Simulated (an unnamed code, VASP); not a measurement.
# BN: VASP beside the unnamed code, part 2 of 2

One calculation is typed for both programs; each brings its own data sets. How far apart do they land? The cell is taken from a series of runs on this material, whose earlier steps may have relaxed, scaled, displaced or heated it; both programs get it as it stands.

VASP 6.6.1 and the unnamed code.

So far: Set-up; the unnamed code: zone-centre phonons, PBE with D3(BJ).

## (3) VASP: zone-centre phonons, PBE with D3(BJ)

Level of this step: PBE with D3(BJ); plane waves and PAW (B, N) (VASP).

The same cell, functional and mesh now go to VASP, with its own data sets.

Lines of VASP's logs that name or quote its potential files are left out.

Contents of INCAR:

```
SYSTEM = BN
PREC = Accurate
ENCUT = 600
EDIFF = 1E-08
NELM = 120
ISMEAR = 0
SIGMA = 0.01
LREAL = .FALSE.
ALGO = Normal
GGA = PE
IVDW = 12
NBANDS = 14
LORBIT = 11
LWAVE = .FALSE.
LCHARG = .FALSE.
ISIF = 2
IBRION = 6
NFREE = 2
POTIM = 0.015
NSW = 1
LASPH = .TRUE.
GGA_COMPAT = .FALSE.
EFERMI = MIDGAP
KPAR = 2
```

Contents of POSCAR:

```
BN
1.0
    2.5411685628      0.0000000000      0.0000000000
   -1.2705842814      2.2007165306      0.0000000000
    0.0000000000      0.0000000000      4.2028638761
B N
2 2
Direct
    0.6666666666      0.3333333332      0.9997643597
    0.3333333332      0.6666666666      0.4997643597
    0.6666666666      0.3333333332      0.6252356403
    0.3333333332      0.6666666666      0.1252356403
```

Contents of KPOINTS:

```
Automatic mesh
0
Gamma
12 12 8
0 0 0
```

The projector-augmented-wave data sets are B and N (PBE family, release 64).

Command:

```bash
$ mpirun -np 2 vasp_std
```

Numbers of over 12 decimals in the logs are rounded to 6 here.

Log:

```text
[banner, memory and clock lines left out]
running    2 mpi-ranks, on    1 nodes
 distrk:  each k-point on    1 cores,    2 groups
 distr:  one band on    1 cores,    1 groups

 POSCAR found type information on POSCAR B N
 POSCAR found :  2 types and       4 ions
 LDA part: xc-table for (Slater+PW92), standard interpolation
 POSCAR, INCAR and KPOINTS ok, starting setup
 FFT: planning ... GRIDC
 FFT: planning ... GRID_SOFT
 FFT: planning ... GRID
 WAVECAR not read
 entering main loop
       N       E                     dE             d eps       ncg     rms          rms(c)
DAV:   1     0.526444441753E+02    0.52644E+02   -0.94027E+03  2660   0.125E+03
DAV:   2    -0.337405938117E+02   -0.86385E+02   -0.79911E+02  3648   0.281E+02
DAV:   3    -0.367806754997E+02   -0.30401E+01   -0.30272E+01  3770   0.498E+01
DAV:   4    -0.367942144986E+02   -0.13539E-01   -0.13538E-01  2726   0.357E+00
DAV:   5    -0.367943200920E+02   -0.10559E-03   -0.10558E-03  3608   0.276E-01    0.951E+00
DAV:   6    -0.350039885587E+02    0.17903E+01   -0.35803E+00  3398   0.165E+01    0.451E+00
DAV:   7    -0.348618800714E+02    0.14211E+00   -0.28303E-01  3134   0.488E+00    0.274E+00
DAV:   8    -0.348329771151E+02    0.28903E-01   -0.64730E-02  2900   0.221E+00    0.251E-01
DAV:   9    -0.348317261076E+02    0.12510E-02   -0.25333E-03  3500   0.588E-01    0.132E-01
DAV:  10    -0.348319972872E+02   -0.27118E-03   -0.44092E-04  3062   0.185E-01    0.277E-02
DAV:  11    -0.348320017387E+02   -0.44515E-05   -0.58856E-05  3458   0.699E-02    0.144E-02
DAV:  12    -0.348320025253E+02   -0.78661E-06   -0.77652E-06  3398   0.275E-02    0.232E-03
DAV:  13    -0.348320026578E+02   -0.13248E-06   -0.18568E-07  3278   0.484E-03    0.797E-04
DAV:  14    -0.348320026622E+02   -0.44627E-08   -0.89993E-09  2736   0.104E-03
   1 F= -.35673098E+02 E0= -.35673098E+02  d E =0.000000E+00
[... from here on, the cycles between the ionic steps are left out ...]
   2 F= -.35670229E+02 E0= -.35670229E+02  d E =0.000000E+00
   3 F= -.35670229E+02 E0= -.35670229E+02  d E =0.000000E+00
   4 F= -.35669113E+02 E0= -.35669113E+02  d E =0.000000E+00
   5 F= -.35669082E+02 E0= -.35669082E+02  d E =0.000000E+00
   6 F= -.35670194E+02 E0= -.35670194E+02  d E =0.000000E+00
   7 F= -.35670194E+02 E0= -.35670194E+02  d E =0.000000E+00
   8 F= -.35668796E+02 E0= -.35668796E+02  d E =0.000000E+00
 Finite differences progress:
  Degree of freedom:   4/  4
  Displacement:        1/  2
  Total:               7/  8
 bond charge predicted
       N       E                     dE             d eps       ncg     rms          rms(c)
DAV:   1    -0.348289423544E+02   -0.12178E-02   -0.29504E+00  3716   0.141E+01    0.334E-01
DAV:   2    -0.348282803907E+02    0.66196E-03   -0.27047E-02  5108   0.165E+00    0.184E-01
DAV:   3    -0.348276950418E+02    0.58535E-03   -0.13520E-03  4638   0.410E-01    0.668E-02
DAV:   4    -0.348276854036E+02    0.96382E-05   -0.32838E-04  4682   0.163E-01    0.242E-02
DAV:   5    -0.348276860306E+02   -0.62704E-06   -0.10366E-05  4862   0.382E-02    0.720E-03
DAV:   6    -0.348276856913E+02    0.33935E-06   -0.21779E-06  4892   0.149E-02    0.339E-03
DAV:   7    -0.348276856104E+02    0.80906E-07   -0.25853E-07  5044   0.641E-03    0.118E-03
DAV:   8    -0.348276856143E+02   -0.39611E-08   -0.95751E-08  4604   0.306E-03
   9 F= -.35668801E+02 E0= -.35668801E+02  d E =0.000000E+00
 Finite differences progress:
  Degree of freedom:   4/  4
  Displacement:        2/  2
  Total:               8/  8
```

Parts of OUTCAR (step 3):

```text
ion  position               nearest neighbor table
   1  0.667  0.333  1.000-   4 1.56   4 1.56   4 1.56   3 1.57
   2  0.333  0.667  0.500-   3 1.56   3 1.56   3 1.56   4 1.57
   3  0.667  0.333  0.625-   2 1.56   2 1.56   2 1.56   1 1.57
   4  0.333  0.667  0.125-   1 1.56   1 1.56   1 1.56   2 1.57

  LATTYP: Found a hexagonal cell.
 ALAT       =     2.5411685628
 C/A-ratio  =     1.6539099128

 Subroutine GETGRP returns: Found 12 space group operations
 (whereof  6 operations were pure point group operations)

The static configuration has the point symmetry C_3v.
 The point group associated with its full space group is C_6v.

 Found     95 irreducible k-points:

   k-points           NKPTS =     95   k-points in BZ     NKDIM =     95   number of bands    NBANDS=     14

   dimension x,y,z NGX =    20 NGY =   20 NGZ =   36
   dimension x,y,z NGXF=    40 NGYF=   40 NGZF=   72

   ENCUT  =  600.0 eV  44.10 Ry    6.64 a.u.   5.08  5.08  8.39*2*pi/ulx,y,z

   NELECT =      16.0000    total number of electrons

 k-points in reciprocal lattice and weights: Automatic mesh
   0.00000000  0.00000000  0.00000000       0.001
   0.08333333 -0.00000000  0.00000000       0.005
   0.16666667 -0.00000000  0.00000000       0.005
   0.25000000 -0.00000000  0.00000000       0.005
   0.33333333 -0.00000000  0.00000000       0.005
   0.41666667 -0.00000000  0.00000000       0.005
   0.50000000 -0.00000000  0.00000000       0.003
   0.08333333  0.08333333  0.00000000       0.005
   0.16666667  0.08333333  0.00000000       0.010
[...]
13      18.9887      0.00000
    ...

 k-point     3 :       0.1667   -0.0000    0.0000
  band No.  band energies     occupation
    ...
      4       3.1085      2.00000
      5       4.5174      2.00000
      6       5.6003      2.00000
      7       6.8256      2.00000
      8       6.9900      2.00000
      9      15.3895      0.00000
     10      16.8107      0.00000
     11      17.0975      0.00000
     12      18.5740      0.00000
     13      19.5006      0.00000
    ...

 k-point     4 :       0.2500   -0.0000    0.0000
  band No.  band energies     occupation
    ...
      4       1.1318      2.00000
      5       3.7698      2.00000
      6       3.8285      2.00000
      7       6.0671      2.00000
      8       6.4287      2.00000
      9      14.9719      0.00000
     10      16.9753      0.00000
     11      17.8268      0.00000
     12      18.6560      0.00000
     13      20.0735      0.00000
    ...

 k-point     5 :       0.3333   -0.0000    0.0000
  band No.  band energies     occupation
    ...
      4      -0.6211      2.00000
      5       2.0552      2.00000
      6       3.1405      2.00000
      7       5.0355      2.00000
      8       5.9182      2.00000
      9      14.6327      0.00000
     10      16.4877      0.00000
     11      18.2289      0.00000
     12      19.1109      0.00000
     13      19.6720      0.00000
    ...

 Edisp (eV)   -0.84112

  Total       0.05915     0.05915     0.02695    -0.00000     0.00000     0.00000
  in kB       4.03196     4.03196     1.83693    -0.00000     0.00000     0.00000
  external pressure =        3.30 kB  Pullay stress =        0.00 kB

  energy-cutoff  :      600.00
  volume of cell :       23.50
      direct lattice vectors                 reciprocal lattice vectors
     2.541168563  0.000000000  0.000000000     0.393519743  0.227198730  0.000000000
    -1.270584281  2.200716531  0.000000000     0.000000000  0.454397459  0.000000000
     0.000000000  0.000000000  4.202863876     0.000000000  0.000000000  0.237932997

 POSITION                                       TOTAL-FORCE (eV/Angst)
 -----------------------------------------------------------------------------------
      1.27058      0.73357      4.20187        -0.000000      0.000000     -0.128256
     -0.00000      1.46714      2.10044         0.000000      0.000000     -0.224008
      1.27058      0.73357      2.61278         0.000000      0.000000      0.565579
     -0.00000      1.46714      0.52635        -0.000000     -0.000000     -0.213315
 -----------------------------------------------------------------------------------
    total drift:                                0.000000      0.000000     -0.000135

  FREE ENERGIE OF THE ION-ELECTRON SYSTEM (eV)
  ---------------------------------------------------
  free  energy   TOTEN  =       -35.6688014548 eV

  energy  without entropy=      -35.6688014548  energy(sigma->0) =      -35.66880145

 Eigenvectors and eigenvalues of the dynamical matrix
 ----------------------------------------------------

   1 f  =   33.648597 THz   211.420369 2PiTHz 1122.396374 cm-1   139.159352 meV
             X         Y         Z           dx          dy          dz
      1.270584  0.733572  4.201874     0.000000    0.000000   -0.622194
     -0.000000  1.467144  2.100442     0.000000    0.000000    0.622194
      1.270584  0.733572  2.627780    -0.000000   -0.000000   -0.335968
     -0.000000  1.467144  0.526348    -0.000000   -0.000000    0.335968

   2 f  =   31.861008 THz   200.188615 2PiTHz 1062.768816 cm-1   131.766480 meV
             X         Y         Z           dx          dy          dz
      1.270584  0.733572  4.201874    -0.531154   -0.000001   -0.000000
     -0.000000  1.467144  2.100442    -0.531154   -0.000001    0.000000
      1.270584  0.733572  2.627780     0.466771    0.000001    0.000000
     -0.000000  1.467144  0.526348     0.466771    0.000001    0.000000

   3 f  =   31.861008 THz   200.188615 2PiTHz 1062.768816 cm-1   131.766480 meV
             X         Y         Z           dx          dy          dz
      1.270584  0.733572  4.201874     0.000001   -0.531154   -0.000000
     -0.000000  1.467144  2.100442     0.000001   -0.531154   -0.000000
      1.270584  0.733572  2.627780    -0.000001    0.466771    0.000000
     -0.000000  1.467144  0.526348    -0.000001    0.466771    0.000000

   4 f  =   30.867277 THz   193.944822 2PiTHz 1029.621534 cm-1   127.656743 meV
             X         Y         Z           dx          dy          dz
      1.270584  0.733572  4.201874    -0.000000   -0.000000    0.531168
     -0.000000  1.467144  2.100442    -0.000000   -0.000000    0.531168
      1.270584  0.733572  2.627780     0.000000    0.000000   -0.466755
     -0.000000  1.467144  0.526348     0.000000    0.000000   -0.466755

   5 f  =   29.249706 THz   183.781321 2PiTHz  975.665161 cm-1   120.967008 meV
             X         Y         Z           dx          dy          dz
      1.270584  0.733572  4.201874    -0.000000    0.000000    0.335968
     -0.000000  1.467144  2.100442     0.000000   -0.000000   -0.335968
      1.270584  0.733572  2.627780    -0.000000    0.000000   -0.622194
     -0.000000  1.467144  0.526348     0.000000   -0.000000    0.622194

   6 f  =   28.934905 THz   181.803367 2PiTHz  965.164525 cm-1   119.665096 meV
             X         Y         Z           dx          dy          dz
      1.270584  0.733572  4.201874    -0.545808    0.000001   -0.000000
     -0.000000  1.467144  2.100442     0.545808   -0.000001    0.000000
      1.270584  0.733572  2.627780    -0.449548    0.000001   -0.000000
     -0.000000  1.467144  0.526348     0.449548   -0.000001   -0.000000

   7 f  =   28.934905 THz   181.803367 2PiTHz  965.164525 cm-1   119.665096 meV
             X         Y         Z           dx          dy          dz
      1.270584  0.733572  4.201874     0.000001    0.545808   -0.000000
     -0.000000  1.467144  2.100442    -0.000001   -0.545808    0.000000
      1.270584  0.733572  2.627780     0.000001    0.449548    0.000000
     -0.000000  1.467144  0.526348    -0.000001   -0.449548   -0.000000

   8 f  =   14.199101 THz    89.215580 2PiTHz  473.631015 cm-1    58.722735 meV
             X         Y         Z           dx          dy          dz
      1.270584  0.733572  4.201874     0.449548    0.000002   -0.000000
     -0.000000  1.467144  2.100442    -0.449548   -0.000002    0.000000
      1.270584  0.733572  2.627780    -0.545808   -0.000003    0.000000
     -0.000000  1.467144  0.526348     0.545808    0.000003    0.000000

   9 f  =   14.199101 THz    89.215580 2PiTHz  473.631015 cm-1    58.722735 meV
             X         Y         Z           dx          dy          dz
      1.270584  0.733572  4.201874    -0.000002    0.449548   -0.000000
     -0.000000  1.467144  2.100442     0.000002   -0.449548   -0.000000
      1.270584  0.733572  2.627780     0.000003   -0.545808   -0.000000
     -0.000000  1.467144  0.526348    -0.000003    0.545808   -0.000000

  10 f/i=    0.000123 THz     0.000771 2PiTHz    0.004093 cm-1     0.000508 meV
             X         Y         Z           dx          dy          dz
      1.270584  0.733572  4.201874     0.000000   -0.000000   -0.466755
     -0.000000  1.467144  2.100442     0.000000   -0.000000   -0.466755
      1.270584  0.733572  2.627780     0.000000   -0.000000   -0.531168
     -0.000000  1.467144  0.526348     0.000000   -0.000000   -0.531168

  11 f/i=    0.001084 THz     0.006812 2PiTHz    0.036164 cm-1     0.004484 meV
             X         Y         Z           dx          dy          dz
      1.270584  0.733572  4.201874    -0.333720    0.326352   -0.000000
     -0.000000  1.467144  2.100442    -0.333720    0.326352   -0.000000
      1.270584  0.733572  2.627780    -0.379751    0.371367   -0.000000
     -0.000000  1.467144  0.526348    -0.379751    0.371367   -0.000000

  12 f/i=    0.001084 THz     0.006812 2PiTHz    0.036164 cm-1     0.004484 meV
             X         Y         Z           dx          dy          dz
      1.270584  0.733572  4.201874    -0.326352   -0.333720    0.000000
     -0.000000  1.467144  2.100442    -0.326352   -0.333720    0.000000
      1.270584  0.733572  2.627780    -0.371367   -0.379751    0.000000
     -0.000000  1.467144  0.526348    -0.371367   -0.379751    0.000000

 ELASTIC MODULI CONTR FROM IONIC RELAXATION (kBar)
 Direction    XX          YY          ZZ          XY          YZ          ZX
 --------------------------------------------------------------------------------
 XX        -145.6945    119.4520      6.7044      0.0000     -0.0000      0.0000
 YY         119.4520   -145.6945      6.7044     -0.0000      0.0000     -0.0000
 ZZ           6.7044      6.7044     -3.4257     -0.0000      0.0000     -0.0000
 XY           0.0000     -0.0000     -0.0000   -132.5733     -0.0000      0.0000
 YZ          -0.0000      0.0000      0.0000     -0.0000    -42.0731     -0.0000
 ZX           0.0000     -0.0000     -0.0000     -0.0000     -0.0000    -42.0731
 --------------------------------------------------------------------------------

 total charge
# of ion       s       p       d       tot
------------------------------------------
    1        0.679   1.366   0.000   2.045
    2        0.679   1.366   0.000   2.045
    3        1.213   2.759   0.000   3.972
    4        1.213   2.759   0.000   3.972
--------------------------------------------------
tot          3.784   8.251   0.000  12.035

[... 1 further part left out ...]
```

CONTCAR:

```
BN
   1.00000000000000
     2.5411685627999998    0.0000000000000000    0.0000000000000000
    -1.2705842813999999    2.2007165305999998    0.0000000000000000
     0.0000000000000000    0.0000000000000000    4.2028638761000003
  B               N
     2     2
Direct
     0.6666666666000012    0.3333333332000024    0.9997643597000021
     0.3333333332000024    0.6666666666000012    0.4997643597000021
     0.6666666666000011    0.3333333332000024    0.6216666453379438
     0.3333333332000024    0.6666666666000012    0.1252356402999979
```

Levels, forces or a CONTCAR printed for this step are those of its last displaced cell, not of the structure at rest.

## (4) Comparison

Known differences besides the potentials themselves: fixed occupations in the unnamed code, narrow Gaussian smearing in VASP; the cutoff is 420 eV in the unnamed code and 600 eV in VASP; the unnamed code takes the dispersion share of the force constants at frozen C6 weights, VASP differentiates the full forces; VASP uses finite displacements, the unnamed code perturbation theory. Total energies have different zeros and are not compared.

Both answers:

```
                  quantity  unnamed   VASP  difference
optical mode 1 to 2 (cm⁻¹)   473.4   473.6     -0.04 %
optical mode 3 to 4 (cm⁻¹)   958.9   965.2     -0.65 %
     optical mode 5 (cm⁻¹)   969.8   975.7     -0.60 %
     optical mode 6 (cm⁻¹)  1024.6  1029.6     -0.49 %
optical mode 7 to 8 (cm⁻¹)  1058.0  1062.8     -0.45 %
     optical mode 9 (cm⁻¹)  1120.6  1122.4     -0.16 %
```

Modes are paired by rising frequency, not by their patterns, so a pair may set unlike modes beside each other; they are those without the splitting of longitudinal modes.

## (5) Summary of results

* r.m.s. difference of the optical zone-centre modes, each program's sorted by frequency (zone-centre phonons, PBE with D3(BJ)): 4.6 cm⁻¹
* difference in optical mode 3 to 4 (zone-centre phonons, PBE with D3(BJ)): -0.6 %

**Reading.** The r.m.s. difference of the optical zone-centre modes, each program's sorted by frequency is 4.6 cm⁻¹ (zone-centre phonons, PBE with D3(BJ)). Among the rows given in per cent, the largest difference of the zone-centre phonons, PBE with D3(BJ) pair is in optical mode 3 to 4, -0.6 %. Such differences can come from data sets, numerical settings and the points named under the comparisons, not from the functional's error against experiment.

[Lines on the potential files, build, host, timing and source positions are cut from VASP's logs without a mark.]

[Logs are printed without paths, hosts, clocks, repeated set-up lines and the standing remarks that a program may print on its own settings, such as how far it seeks lower states.]

[Hosts, paths, dates, database ids (printed as entryN), source tags and the programs' standing remarks are cut or masked in the printed files.]

[VASP runs that did not converge can be left out without a line of their own.]
